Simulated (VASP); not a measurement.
# SiP (Pm-3m) in VASP: further runs

The runs below take SiP through single point, relaxation of cell and atoms, with PBE.

All numbers are computed with VASP 6.6.1; they aren't measurements. Logs are shortened: lines on timing, memory, paths and dates and some standing lists are left out, and cuts for length are marked.

## (1) The cell of the first run

Symmetry: Pm-3m, No. 221, cubic system. Conventional cell: a = 3.052 Å, b = 3.052 Å, c = 3.052 Å, α = 90.00°, β = 90.00°, γ = 90.00°. Around Si (site symmetry m-3m) lie 8 P at 2.64 Å. P (site symmetry m-3m) has 8 Si at 2.64 Å as nearest neighbours.

The cell was built by a generator and needn't be a form met in nature.

## (2) Single point, PBE (species swapped into the TmCd type (Pm-3m, No. 221))

INCAR

```
SYSTEM = SiP
  PREC = Accurate
  ENCUT = 520
  EDIFF = 1E-6
  ISMEAR = 0
  SIGMA = 0.1
  LREAL = .FALSE.
  LASPH = .TRUE.
  NELM = 100
  ALGO = Normal
  ISIF = 2
  LWAVE = .FALSE.
  LCHARG = .FALSE.
  GGA = PE
  NBANDS = 12
```

KPOINTS

```
Automatic mesh
0
G
  18 18 18
  0 0 0
```

POSCAR

```
SiP
1.0
    3.0518972407      0.0000000000      0.0000000000
    0.0000000000      3.0518972407      0.0000000000
    0.0000000000      0.0000000000      3.0518972407
Si P
1 1
Direct
    0.0000000000      0.0000000000      0.0000000000
    0.5000000000      0.5000000000      0.5000000000
```

Potentials or basis: VASP PAW PBE potentials, release 64 (Si, P).

Run with:

```
> cat potpaw_PBE.64/Si/POTCAR potpaw_PBE.64/P/POTCAR > POTCAR
> mpirun -np 1 vasp_std > vasp.out
```

OUTCAR:

```text
SYSTEM = SiP
   PREC = Accurate
   ENCUT = 520
   EDIFF = 1E-6
   ISMEAR = 0
   LREAL = .FALSE.
   LASPH = .TRUE.
   NELM = 100
   ISIF = 2
   GGA = PE

 ion  position               nearest neighbor table
   1  0.000  0.000  0.000-   2 2.64   2 2.64   2 2.64   2 2.64   2 2.64   2 2.64   2 2.64   2 2.64

   2  0.500  0.500  0.500-   1 2.64   1 2.64   1 2.64   1 2.64   1 2.64   1 2.64   1 2.64   1 2.64

  LATTYP: Found a simple cubic cell.
 ALAT       =     3.0518972407

  Lattice vectors:

 A1 = (   3.0518972407,   0.0000000000,   0.0000000000)
 A2 = (   0.0000000000,   3.0518972407,   0.0000000000)
 A3 = (   0.0000000000,   0.0000000000,   3.0518972407)

Analysis of symmetry for initial positions (statically):
=====================================================================
 Subroutine PRICEL returns:
 Original cell was already a primitive cell.

 Routine SETGRP: Setting up the symmetry group for a
 simple cubic supercell.

 Subroutine GETGRP returns: Found 48 space group operations
 (whereof 48 operations were pure point group operations)
 out of a pool of 48 trial point group operations.

The static configuration has the point symmetry O_h .

Analysis of symmetry for dynamics (positions and initial velocities):
=====================================================================
 Subroutine PRICEL returns:
 Original cell was already a primitive cell.

 Routine SETGRP: Setting up the symmetry group for a
 simple cubic supercell.

 Subroutine GETGRP returns: Found 48 space group operations
 (whereof 48 operations were pure point group operations)
 out of a pool of 48 trial point group operations.

The dynamic configuration has the point symmetry O_h .

 Subroutine INISYM returns: Found 48 space group operations
 (whereof 48 operations are pure point group operations),
 and found     1 'primitive' translations

----------------------------------------------------------------------------------------

                                     Primitive cell

  volume of cell :      28.4256

  direct lattice vectors                    reciprocal lattice vectors
     3.051897241  0.000000000  0.000000000     0.327665030  0.000000000  0.000000000
     0.000000000  3.051897241  0.000000000     0.000000000  0.327665030  0.000000000
     0.000000000  0.000000000  3.051897241     0.000000000  0.000000000  0.327665030

  length of vectors
     3.051897241  3.051897241  3.051897241     0.327665030  0.327665030  0.327665030

  position of ions in fractional coordinates (direct lattice)
     0.000000000  0.000000000  0.000000000
     0.500000000  0.500000000  0.500000000

  ion indices of the primitive-cell ions
   primitive index   ion index
                 1           1
                 2           2

----------------------------------------------------------------------------------------

 KPOINTS: Automatic mesh

Automatic generation of k-mesh.
 Grid dimensions read from file:
 generate k-points for:   18   18   18

 Generating k-lattice:

  Cartesian coordinates                     Fractional coordinates (reciprocal lattice)
     0.018203613  0.000000000  0.000000000     0.055555556  0.000000000  0.000000000
     0.000000000  0.018203613  0.000000000     0.000000000  0.055555556  0.000000000
     0.000000000  0.000000000  0.018203613     0.000000000  0.000000000  0.055555556

  Length of vectors
     0.018203613  0.018203613  0.018203613

  Shift w.r.t. Gamma in fractional coordinates (k-lattice)
     0.000000000  0.000000000  0.000000000

 Subroutine IBZKPT returns following result:
 ===========================================

 Found    220 irreducible k-points:

 Following reciprocal coordinates:
            Coordinates               Weight
  0.000000  0.000000  0.000000      1.000000
  0.055556  0.000000  0.000000      6.000000
  0.111111  0.000000  0.000000      6.000000
  0.166667  0.000000  0.000000      6.000000
  0.222222  0.000000  0.000000      6.000000
  0.277778  0.000000  0.000000      6.000000
[... 16 lines left out ...]
  0.277778  0.111111  0.000000     24.000000
  0.333333  0.111111  0.000000     24.000000
 [... further k-points ...]
   k-points           NKPTS =    220   k-points in BZ     NKDIM =    220   number of bands    NBANDS=     12
   number of dos      NEDOS =    301   number of ions     NIONS =      2
   total plane-waves  NPLWV =  13824
   dimension x,y,z NGX =    24 NGY =   24 NGZ =   24
   dimension x,y,z NGXF=    48 NGYF=   48 NGZF=   48
   ions per type =               1   1
   NGX,Y,Z   is equivalent  to a cutoff of  13.07, 13.07, 13.07 a.u.
   NGXF,Y,Z  is equivalent  to a cutoff of  26.15, 26.15, 26.15 a.u.
 SYSTEM =  SiP
   PREC   = accura    normal or accurate (medium, high low for compatibility)
   ISTART =      0    job   : 0-new  1-cont  2-samecut
   ICHARG =      2    charge: 1-file 2-atom 10-const
   ISPIN  =      1    spin polarized calculation?
   LNONCOLLINEAR =      F non collinear calculations
   LSORBIT =      F    spin-orbit coupling
   LASPH  =      T    aspherical Exc in radial PAW
   ENCUT  =  520.0 eV  38.22 Ry    6.18 a.u.   5.67  5.67  5.67*2*pi/ulx,y,z
   NELM   =    100;   NELMIN=  2; NELMDL= -5     # of ELM steps
   EDIFF  = 0.1E-05   stopping-criterion for ELM
   LREAL  =      F    real-space projection
   EDIFFG = 0.1E-04   stopping-criterion for IOM
   NSW    =      0    number of steps for IOM
   IBRION =     -1    ionic relax: 0-MD 1-quasi-New 2-CG
   NFREE  =      0    steps in history (QN), initial steepest desc. (CG)
   ISIF   =      2    stress and relaxation
   ISYM   =      2    0-nonsym 1-usesym 2-fastsym
   POTIM  = 0.5000    time-step for ionic-motion
   TEBEG  =    0.0;   TEEND  =   0.0 temperature during run
   PSTRESS=    0.0 pullay stress
   NELECT =       9.0000    total number of electrons
   NUPDOWN=      -1.0000    fix difference up-down
   EMIN   =  10.00;   EMAX   =-10.00  energy-range for DOS
   EFERMI =   0.00;   METHOD = LEGACY
   ISMEAR =     0;   SIGMA  =   0.10  broadening in eV -4-tet -1-fermi 0-gaus
   EFERMI_NEDOS =   21; number of points for ismear=-14 and -15
   IALGO  =     38    algorithm
   IMIX   =      4    mixing-type and parameters
     AMIX     =   0.40;   BMIX     =  1.00
     AMIX_MAG =   1.60;   BMIX_MAG =  1.00
  volume/ion in A,a.u.               =      14.21        95.91
  Fermi-wavevector in a.u.,A,eV,Ry     =   1.115798  2.108553 16.939338  1.245006
  Thomas-Fermi vector in A             =   2.252407
   LORBIT       =      0    0 simple, 1 ext, 2 COOP (PROOUT), +10 PAW based schemes
   GGA     = PE    functional components
   LHFCALC =     F    Hartree Fock is set to
   AEXX    =    0.0000 exact exchange contribution
   IVDW    =     0    specifies the selected vdW correction
   LEPSILON=     F    determine dielectric tensor
   LRPA    =     F    only Hartree local field effects (RPA)
 non-spin polarized calculation
 Gauss-broadening in eV      SIGMA  =   0.10
  energy-cutoff  :      520.00
  volume of cell :       28.43
 maximum number of plane-waves:       784
 NGX is ok and might be reduce to    24
   NGX = 11   NGY = 11   NGZ = 11

 number of electron       8.9999999 magnetization

 Free energy of the ion-electron system (eV)
  ---------------------------------------------------
  ext. energy  EPLUGINS =         0.00000000
  ---------------------------------------------------
  free energy    TOTEN  =        -9.76959319 eV

  energy without entropy =       -9.76644197  energy(sigma->0) =       -9.76801758

 E-fermi :  10.1005     XC(G=0): -11.4160

 val. band max:       10.0811374898   @ k =   0.4444   0.4444   0.1667
 cond. band min:      10.1012288395   @ k =   0.4444   0.4444   0.2778
 fundamental gap:      0.0200913497
 Fermi energy:        10.1005477299

 k-point     1 :       0.0000    0.0000    0.0000
  band No.  band energies     occupation
      1      -5.4477      2.00000
      2       8.4285      2.00000
      3       8.4285      2.00000
      4       8.4285      2.00000
      5       8.7739      2.00000
      6      12.4933      0.00000
      7      12.4933      0.00000
      8      19.7556      0.00000
      9      19.7556      0.00000
     10      19.7556      0.00000
     11      22.4710      0.00000
     12      22.4710      0.00000

 k-point     2 :       0.0556    0.0000    0.0000
  band No.  band energies     occupation
      1      -5.4014      2.00000
      2       7.4940      2.00000
      3       8.4693      2.00000
      4       8.4693      2.00000
      5       9.3682      2.00000
      6      12.5418      0.00000
      7      12.9501      0.00000
      8      19.4261      0.00000
      9      19.4261      0.00000
     10      19.5783      0.00000
     11      22.5174      0.00000
     12      22.6810      0.00000

 k-point     3 :       0.1111    0.0000    0.0000
  band No.  band energies     occupation
      1      -5.2626      2.00000
      2       6.2486      2.00000
      3       8.5911      2.00000
      4       8.5911      2.00000
      5       9.8102      1.99996
      6      12.6873      0.00000
      7      14.0964      0.00000
      8      18.6582      0.00000
      9      18.6582      0.00000
     10      19.1050      0.00000
     11      22.6563      0.00000
     12      23.1205      0.00000

 k-point     4 :       0.1667    0.0000    0.0000
  band No.  band energies     occupation
      1      -5.0321      2.00000
      2       4.9719      2.00000
      3       8.7928      2.00000
      4       8.7928      2.00000
      5      10.1564      0.42998
      6      12.9298      0.00000
      7      15.5574      0.00000
      8      17.7170      0.00000
      9      17.7170      0.00000
     10      18.4801      0.00000
     11      22.8874      0.00000
     12      23.1765      0.00000

 k-point     5 :       0.2222    0.0000    0.0000
  band No.  band energies     occupation
      1      -4.7114      2.00000
      2       3.7289      2.00000
      3       9.0716      2.00000
      4       9.0716      2.00000
      5      10.5162      0.00000
      6      13.2690      0.00000
      7      16.7285      0.00000
      8      16.7285      0.00000
      9      16.7792      0.00000
     10      18.1720      0.00000
     11      21.8579      0.00000
     12      23.2099      0.00000
[... 228 lines left out ...]
      1      -4.8476      2.00000
      2       5.0754      2.00000
      3       6.8665      2.00000
      4       8.9541      2.00000
      5      11.1708      0.00000
      6      14.2043      0.00000
      7      15.7225      0.00000
      8      16.2243      0.00000
      9      17.5583      0.00000
     10      19.1516      0.00000
     11      21.2171      0.00000
     12      22.6155      0.00000

 k-point    22 :       0.2222    0.1111    0.0000
  band No.  band energies     occupation
      1      -4.5276      2.00000
      2       3.8808      2.00000
      3       7.1121      2.00000
      4       9.2319      2.00000
      5      11.5424      0.00000
      6      14.3728      0.00000
      7      15.1489      0.00000
      8      16.7312      0.00000
      9      17.3378      0.00000
     10      18.7903      0.00000
     11      21.2706      0.00000
     12      22.1657      0.00000

 k-point    23 :       0.2778    0.1111    0.0000
  band No.  band energies     occupation
      1      -4.1208      2.00000
      2       2.7172      2.00000
      3       7.4725      2.00000
      4       9.5809      2.00000
      5      11.9541      0.00000
      6      13.7382      0.00000
      7      15.1781      0.00000
      8      15.8379      0.00000
      9      17.4736      0.00000
     10      19.6947      0.00000
     11      21.3755      0.00000
     12      21.5258      0.00000

 k-point    24 :       0.3333    0.1111    0.0000
  band No.  band energies     occupation
      1      -3.6338      2.00000
      2       1.6285      2.00000
      3       7.9150      2.00000
      4       9.9901      1.88183
      5      12.3772      0.00000
      6      12.8660      0.00000
      7      14.9628      0.00000
      8      15.6027      0.00000
      9      16.8095      0.00000
     10      20.4166      0.00000
     11      21.4550      0.00000
     12      21.9225      0.00000

 [... further k-points ...]
[... 5 lines left out ...]
  --------------------------------------------------------------------------------------
  -------------------------------------------------------------------------------------
  Total       -0.0120466     -0.0120466     -0.0120466      0.0000000      0.0000000     -0.0000000
  in kB       -0.6789917     -0.6789917     -0.6789917      0.0000000      0.0000000     -0.0000000
  external PRESSURE =      -0.6789917 kB  Pullay stress =       0.0000000 kB

 VOLUME and BASIS-vectors are now :
 -----------------------------------------------------------------------------
  energy-cutoff  :      520.00
  volume of cell :       28.43
      direct lattice vectors                 reciprocal lattice vectors
     3.051897241  0.000000000  0.000000000     0.327665030  0.000000000  0.000000000
     0.000000000  3.051897241  0.000000000     0.000000000  0.327665030  0.000000000
     0.000000000  0.000000000  3.051897241     0.000000000  0.000000000  0.327665030

 POSITION                                       TOTAL-FORCE (eV/Angst)
 -----------------------------------------------------------------------------------
      0.00000      0.00000      0.00000         0.000000      0.000000      0.000000
      1.52595      1.52595      1.52595         0.000000      0.000000      0.000000
 -----------------------------------------------------------------------------------
    total drift:                               -0.000000     -0.000000     -0.000000

  FREE ENERGIE OF THE ION-ELECTRON SYSTEM (eV)
  ---------------------------------------------------
  free  energy   TOTEN  =        -9.7695931882 eV

  energy  without entropy=       -9.7664419694  energy(sigma->0) =       -9.76801758
```

Run time: 24 s. Hardware: 1 thread of Intel Xeon Platinum 8259CL at 2.50GHz (Skylake/Cascade Lake), shared host; peak memory 0.18 GiB.

Results:

- Free energy: -9.7696 eV
- Pressure: -0.1 GPa
- Band gap on the k mesh: none (metal or under the smearing width)

[end of part 1 of 2]
